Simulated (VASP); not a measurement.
# YIr2 (Fd-3m) in VASP: notebook

The runs below take YIr2 through single point, relaxation of cell and atoms, with PBEsol.

Program: VASP 6.6.1. These are calculated values, not measurements. Logs are shortened: lines on timing, memory, paths and dates and some standing lists are left out, and cuts for length are marked.

## Step 1: The cell of the first run

The structure is cubic, space group Fd-3m (No. 227). The conventional cell has a = 7.524 Å, b = 7.524 Å, c = 7.524 Å, α = 90.00°, β = 90.00°, γ = 90.00°. Y (site symmetry -43m) has 12 Ir at 3.12 Å and 4 Y at 3.26 Å within 4.1 Å. Ir (site symmetry -3m) has 6 Ir at 2.66 Å and 6 Y at 3.12 Å within 3.5 Å.

## Step 2: Single point, PBEsol

The input, INCAR:

```
SYSTEM = YIr2
ALGO = Normal ; EDIFF = 1E-6
ENCUT = 500 ; GGA = PS
GGA_COMPAT = .FALSE. ; ISIF = 2
ISMEAR = 0 ; LASPH = .TRUE.
LCHARG = .TRUE. ; LELF = .TRUE.
LREAL = .FALSE. ; LVHAR = .TRUE.
LWAVE = .FALSE. ; NBANDS = 38
NELM = 120 ; PREC = Accurate
SIGMA = 0.1
```

The input, KPOINTS:

```
k-points
0
G
  4 4 4
  0 0 0
```

The input, POSCAR:

```
YIr2
1.0
    0.0000000000      3.7620000000      3.7620000000
    3.7620000000      0.0000000000      3.7620000000
    3.7620000000      3.7620000000      0.0000000000
Y Ir
2 4
Direct
    0.5000000000      0.5000000000      0.5000000000
    0.7500000000      0.7500000000      0.7500000000
    0.1250000000      0.1250000000      0.1250000000
    0.6250000000      0.1250000000      0.1250000000
    0.1250000000      0.1250000000      0.6250000000
    0.1250000000      0.6250000000      0.1250000000
```

Potentials or basis: VASP PAW PBE potentials, release 64 (Y_sv, Ir).

On the command line:

```bash
cat potpaw_PBE.64/Y_sv/POTCAR potpaw_PBE.64/Ir/POTCAR > POTCAR
mpirun -np 1 vasp_std > vasp.out
```

OUTCAR:

```text
SYSTEM = YIr2
   EDIFF = 1E-6
   ENCUT = 500
   GGA = PS
   ISIF = 2
   ISMEAR = 0
   LASPH = .TRUE.
   LREAL = .FALSE.
   NELM = 120
   PREC = Accurate

 ion  position               nearest neighbor table
   1  0.500  0.500  0.500-   3 3.12   5 3.12   6 3.12   3 3.12   4 3.12   5 3.12   3 3.12   4 3.12
                             6 3.12   4 3.12   5 3.12   6 3.12   2 3.26   2 3.26   2 3.26   2 3.26
   2  0.750  0.750  0.750-   4 3.12   5 3.12   6 3.12   3 3.12   4 3.12   6 3.12   3 3.12   4 3.12
                             5 3.12   3 3.12   5 3.12   6 3.12   1 3.26   1 3.26   1 3.26   1 3.26
   3  0.125  0.125  0.125-   4 2.66   5 2.66   6 2.66   5 2.66   6 2.66   4 2.66   1 3.12   2 3.12
                             1 3.12   2 3.12   1 3.12   2 3.12
   4  0.625  0.125  0.125-   3 2.66   5 2.66   6 2.66   3 2.66   5 2.66   6 2.66   2 3.12   1 3.12
                             1 3.12   2 3.12   2 3.12   1 3.12
   5  0.125  0.125  0.625-   3 2.66   3 2.66   4 2.66   6 2.66   6 2.66   4 2.66   1 3.12   2 3.12
                             1 3.12   2 3.12   1 3.12   2 3.12
   6  0.125  0.625  0.125-   3 2.66   5 2.66   3 2.66   4 2.66   5 2.66   4 2.66   2 3.12   1 3.12
                             2 3.12   2 3.12   1 3.12   1 3.12

  LATTYP: Found a face centered cubic cell.
 ALAT       =     7.5240000000

  Lattice vectors:

 A1 = (   0.0000000000,   3.7620000000,   3.7620000000)
 A2 = (   3.7620000000,   0.0000000000,   3.7620000000)
 A3 = (   3.7620000000,   3.7620000000,   0.0000000000)

Analysis of symmetry for initial positions (statically):
=====================================================================
 Subroutine PRICEL returns:
 Original cell was already a primitive cell.

 Routine SETGRP: Setting up the symmetry group for a
 face centered cubic supercell.

 Subroutine GETGRP returns: Found 48 space group operations
 (whereof 24 operations were pure point group operations)
 out of a pool of 48 trial point group operations.

The static configuration has the point symmetry T_d .
 The point group associated with its full space group is O_h .

Analysis of symmetry for dynamics (positions and initial velocities):
=====================================================================
 Subroutine PRICEL returns:
 Original cell was already a primitive cell.

 Routine SETGRP: Setting up the symmetry group for a
 face centered cubic supercell.

 Subroutine GETGRP returns: Found 48 space group operations
 (whereof 24 operations were pure point group operations)
 out of a pool of 48 trial point group operations.

The dynamic configuration has the point symmetry T_d .
 The point group associated with its full space group is O_h .

 Subroutine INISYM returns: Found 48 space group operations
 (whereof 24 operations are pure point group operations),
 and found     1 'primitive' translations

----------------------------------------------------------------------------------------

                                     Primitive cell

  volume of cell :     106.4845

  direct lattice vectors                    reciprocal lattice vectors
     0.000000000  3.762000000  3.762000000    -0.132908028  0.132908028  0.132908028
     3.762000000  0.000000000  3.762000000     0.132908028 -0.132908028  0.132908028
     3.762000000  3.762000000  0.000000000     0.132908028  0.132908028 -0.132908028

  length of vectors
     5.320271422  5.320271422  5.320271422     0.230203457  0.230203457  0.230203457

  position of ions in fractional coordinates (direct lattice)
     0.500000000  0.500000000  0.500000000
     0.750000000  0.750000000  0.750000000
     0.125000000  0.125000000  0.125000000
     0.625000000  0.125000000  0.125000000
     0.125000000  0.125000000  0.625000000
     0.125000000  0.625000000  0.125000000

  ion indices of the primitive-cell ions
   primitive index   ion index
                 1           1
                 2           2
                 3           3
                 4           4
                 5           5
                 6           6

----------------------------------------------------------------------------------------

 KPOINTS: k-points

Automatic generation of k-mesh.
 Grid dimensions read from file:
 generate k-points for:    4    4    4

 Generating k-lattice:

  Cartesian coordinates                     Fractional coordinates (reciprocal lattice)
    -0.033227007  0.033227007  0.033227007     0.250000000  0.000000000  0.000000000
     0.033227007 -0.033227007  0.033227007     0.000000000  0.250000000  0.000000000
     0.033227007  0.033227007 -0.033227007     0.000000000  0.000000000  0.250000000

  Length of vectors
     0.057550864  0.057550864  0.057550864

  Shift w.r.t. Gamma in fractional coordinates (k-lattice)
     0.000000000  0.000000000  0.000000000

 Subroutine IBZKPT returns following result:
 ===========================================

 Found      8 irreducible k-points:

 Following reciprocal coordinates:
            Coordinates               Weight
  0.000000  0.000000  0.000000      1.000000
  0.250000  0.000000  0.000000      8.000000
  0.500000  0.000000  0.000000      4.000000
  0.250000  0.250000  0.000000      6.000000
  0.500000  0.250000  0.000000     24.000000
 -0.250000  0.250000  0.000000     12.000000
  0.500000  0.500000  0.000000      3.000000
 -0.250000  0.500000  0.250000      6.000000
   k-points           NKPTS =      8   k-points in BZ     NKDIM =      8   number of bands    NBANDS=     38
   number of dos      NEDOS =    301   number of ions     NIONS =      6
   total plane-waves  NPLWV =  64000
   dimension x,y,z NGX =    40 NGY =   40 NGZ =   40
   dimension x,y,z NGXF=    80 NGYF=   80 NGZF=   80
   ions per type =               2   4
   NGX,Y,Z   is equivalent  to a cutoff of  12.50, 12.50, 12.50 a.u.
   NGXF,Y,Z  is equivalent  to a cutoff of  25.00, 25.00, 25.00 a.u.
 SYSTEM =  YIr2
   PREC   = accura    normal or accurate (medium, high low for compatibility)
   ISTART =      0    job   : 0-new  1-cont  2-samecut
   ICHARG =      2    charge: 1-file 2-atom 10-const
   ISPIN  =      1    spin polarized calculation?
   LNONCOLLINEAR =      F non collinear calculations
   LSORBIT =      F    spin-orbit coupling
   LASPH  =      T    aspherical Exc in radial PAW
   ENCUT  =  500.0 eV  36.75 Ry    6.06 a.u.   9.70  9.70  9.70*2*pi/ulx,y,z
   NELM   =    120;   NELMIN=  2; NELMDL= -5     # of ELM steps
   EDIFF  = 0.1E-05   stopping-criterion for ELM
   LREAL  =      F    real-space projection
   EDIFFG = 0.1E-04   stopping-criterion for IOM
   NSW    =      0    number of steps for IOM
   IBRION =     -1    ionic relax: 0-MD 1-quasi-New 2-CG
   NFREE  =      0    steps in history (QN), initial steepest desc. (CG)
   ISIF   =      2    stress and relaxation
   ISYM   =      2    0-nonsym 1-usesym 2-fastsym
   POTIM  = 0.5000    time-step for ionic-motion
   TEBEG  =    0.0;   TEEND  =   0.0 temperature during run
   PSTRESS=    0.0 pullay stress
   NELECT =      58.0000    total number of electrons
   NUPDOWN=      -1.0000    fix difference up-down
   EMIN   =  10.00;   EMAX   =-10.00  energy-range for DOS
   EFERMI =   0.00;   METHOD = LEGACY
   ISMEAR =     0;   SIGMA  =   0.10  broadening in eV -4-tet -1-fermi 0-gaus
   EFERMI_NEDOS =   21; number of points for ismear=-14 and -15
   IALGO  =     38    algorithm
   IMIX   =      4    mixing-type and parameters
     AMIX     =   0.40;   BMIX     =  1.00
     AMIX_MAG =   1.60;   BMIX_MAG =  1.00
  volume/ion in A,a.u.               =      17.75       119.77
  Fermi-wavevector in a.u.,A,eV,Ry     =   1.336971  2.526509 24.320304  1.787492
  Thomas-Fermi vector in A             =   2.465556
   LORBIT       =      0    0 simple, 1 ext, 2 COOP (PROOUT), +10 PAW based schemes
   GGA     = PS    functional components
   LHFCALC =     F    Hartree Fock is set to
   AEXX    =    0.0000 exact exchange contribution
   IVDW    =     0    specifies the selected vdW correction
   LEPSILON=     F    determine dielectric tensor
   LRPA    =     F    only Hartree local field effects (RPA)
 non-spin polarized calculation
 Gauss-broadening in eV      SIGMA  =   0.10
  energy-cutoff  :      500.00
  volume of cell :      106.48
 maximum number of plane-waves:      2733
 NGX is ok and might be reduce to    40
   NGX = 19   NGY = 19   NGZ = 19

 number of electron      58.0000002 magnetization

 Free energy of the ion-electron system (eV)
  ---------------------------------------------------
  ext. energy  EPLUGINS =         0.00000000
  ---------------------------------------------------
  free energy    TOTEN  =       -57.69942098 eV

  energy without entropy =      -57.66970203  energy(sigma->0) =      -57.68456151

 E-fermi :   7.0979     XC(G=0): -12.5292

 val. band max:        7.0977253106   @ k =   0.0000   0.0000   0.0000
 cond. band min:       7.1124224791   @ k =  -0.2500   0.5000   0.2500
 fundamental gap:      0.0146971685
 Fermi energy:         7.0978784891

 k-point     1 :       0.0000    0.0000    0.0000
  band No.  band energies     occupation
      1     -35.0342      2.00000
      2     -34.8912      2.00000
      3     -15.2709      2.00000
      4     -15.2709      2.00000
      5     -15.2709      2.00000
      6     -14.8808      2.00000
[... 30 lines left out ...]
     37       9.8903      0.00000
     38       9.8903      0.00000

 k-point     2 :       0.2500    0.0000    0.0000
  band No.  band energies     occupation
      1     -35.0186      2.00000
      2     -34.9063      2.00000
      3     -15.2866      2.00000
      4     -15.2866      2.00000
      5     -15.2662      2.00000
      6     -14.8980      2.00000
[... 30 lines left out ...]
     37       9.9233      0.00000
     38      10.7668      0.00000
[... 203 lines left out ...]
     37      10.8637      0.00000
     38      10.8637      0.00000

 k-point     8 :      -0.2500    0.5000    0.2500
  band No.  band energies     occupation
      1     -34.9622      2.00000
      2     -34.9622      2.00000
      3     -15.3585      2.00000
      4     -15.3585      2.00000
      5     -15.0774      2.00000
      6     -15.0774      2.00000
[... 30 lines left out ...]
     37      11.1824      0.00000
     38      11.1824      0.00000

------------------------ aborting loop because EDIFF is reached ----------------------------------------

  FORCE on cell =-STRESS in cart. coord.  units (eV):
  Direction    XX          YY          ZZ          XY          YZ          ZX
  --------------------------------------------------------------------------------------
  -------------------------------------------------------------------------------------
  Total       -1.5478950     -1.5478950     -1.5478950      0.0000000      0.0000000      0.0000000
  in kB      -23.2897975    -23.2897975    -23.2897975      0.0000000      0.0000000      0.0000000
  external PRESSURE =     -23.2897975 kB  Pullay stress =       0.0000000 kB

 VOLUME and BASIS-vectors are now :
 -----------------------------------------------------------------------------
  energy-cutoff  :      500.00
  volume of cell :      106.48
      direct lattice vectors                 reciprocal lattice vectors
     0.000000000  3.762000000  3.762000000    -0.132908028  0.132908028  0.132908028
     3.762000000  0.000000000  3.762000000     0.132908028 -0.132908028  0.132908028
     3.762000000  3.762000000  0.000000000     0.132908028  0.132908028 -0.132908028

 POSITION                                       TOTAL-FORCE (eV/Angst)
 -----------------------------------------------------------------------------------
      3.76200      3.76200      3.76200        -0.000000     -0.000000     -0.000000
      5.64300      5.64300      5.64300         0.000000      0.000000      0.000000
      0.94050      0.94050      0.94050         0.000000     -0.000000      0.000000
      0.94050      2.82150      2.82150         0.000000     -0.000000      0.000000
      2.82150      2.82150      0.94050         0.000000     -0.000000      0.000000
      2.82150      0.94050      2.82150         0.000000     -0.000000      0.000000
 -----------------------------------------------------------------------------------
    total drift:                               -0.000000     -0.000000      0.000000

  FREE ENERGIE OF THE ION-ELECTRON SYSTEM (eV)
  ---------------------------------------------------
  free  energy   TOTEN  =       -57.6994209839 eV

  energy  without entropy=      -57.6697020302  energy(sigma->0) =      -57.68456151
```

Wall time 81 s (1 thread of Intel Xeon 8481C, shared host); peak memory 0.25 GiB.

Results:

- Free energy: -57.6994 eV
- Pressure: -2.3 GPa
- Band gap on the k mesh: zero (bands 29 and 30 overlap by 0.56 eV)

Caveat: the k points lie up to 0.36 Å⁻¹ apart, too coarse for converged energies and pressures of a metal; the PAW data sets were made with another functional, which shifts forces and pressure a little; spin-orbit coupling is left out, which moves the levels of the heavy elements.

## Step 3: Relaxation of cell and atoms, PBEsol, target pressure 60 GPa, at which the enthalpy is minimised

This run uses another cell than the first one, of 14.53 Å³/atom.

The input, INCAR:

```
  PREC = Accurate
  ENCUT = 600
  EDIFF = 1E-6
  ISMEAR = 0
  SIGMA = 0.1
  LREAL = False
  LASPH = True
  NELM = 100
  ALGO = Fast
  ISIF = 3
  LWAVE = False
  LCHARG = False
  GGA = PS
  IBRION = 2
  NSW = 70
  EDIFFG = -0.008
  PSTRESS = 600.0
```

The input, KPOINTS:

```
Automatic mesh
0
Gamma
  10 10 10
```

POSCAR: that of step 2 with these lines changed.

```diff
@@ -2,5 +2,5 @@
 1.0
-    0.0000000000      3.7620000000      3.7620000000
-    3.7620000000      0.0000000000      3.7620000000
-    3.7620000000      3.7620000000      0.0000000000
+    0.0000000000      3.5193572143      3.5193572143
+    3.5193572143      0.0000000000      3.5193572143
+    3.5193572143      3.5193572143      0.0000000000
 Y Ir
```

Potentials or basis: VASP PAW PBE potentials, release 64 (Y_sv, Ir).

On the command line:

```bash
cat potpaw_PBE.64/Y_sv/POTCAR potpaw_PBE.64/Ir/POTCAR > POTCAR
mpirun -np 1 vasp_std > vasp.out
```

Wall time 11 min (1 thread of Intel Xeon 8481C, shared host); peak memory 0.37 GiB.

Results (log left out):

```yaml
Free_energy: -54.9769 eV
Relaxed_volume: 14.64 Å³/atom
Relaxed_cell: a = 4.990 Å, b = 4.990 Å, c = 4.990 Å, α = 60.00°, β = 60.00°, γ = 60.00°
Space_group_after_relaxing_to_0.1_Å: Fd-3m (No. 227)
Energy_change_on_relaxing_the_run_minimises_the_enthalpy: -43.6 meV/atom
Ionic_steps: 3
Pressure_after_relaxing: 59.9 GPa
Band_gap_on_the_k_mesh: zero (bands 29 and 30 overlap by 0.82 eV)
```

Step by step:
```tsv
step	energy change (eV)	largest force (eV/Å)	pressure (GPa)	volume (Å³)
1	0.0000	0.0000	63.59	87.18
2	-1.3794	0.0000	43.03	91.36
3	-0.2614	0.0000	59.95	87.86
```

Final structure:
```xyz
6
Lattice="0.0000 3.5285 3.5285 3.5285 0.0000 3.5285 3.5285 3.5285 0.0000" Properties=species:S:1:pos:R:3 pbc="T T T"
Y     3.5285    3.5285    3.5285
Y     5.2927    5.2927    5.2927
Ir    0.8821    0.8821    0.8821
Ir    0.8821    2.6463    2.6463
Ir    2.6463    2.6463    0.8821
Ir    2.6463    0.8821    2.6463
```

Levels at points of the mesh, in eV from the Fermi level:
| k point | band 27 | band 28 | band 29 | band 30 | band 31 | band 32 |
| --- | --- | --- | --- | --- | --- | --- |
| (0.00, 0.00, 0.00) | -0.76 | -0.76 | 0.06 | 0.06 | 0.06 | 1.58 |
| (0.50, 0.00, 0.00) | -0.98 | -0.26 | -0.26 | 0.97 | 0.97 | 1.40 |
| (0.50, 0.50, 0.00) | -0.80 | -0.80 | -0.65 | -0.65 | 0.78 | 0.78 |

Caveat: the cell is relaxed towards a set pressure, so the run minimises the enthalpy, not the energy; the PAW data sets were made with another functional, which shifts forces and pressure a little; spin-orbit coupling is left out, which moves the levels of the heavy elements.

The gap in the log of VASP goes by the Fermi energy; the results here count the filled bands.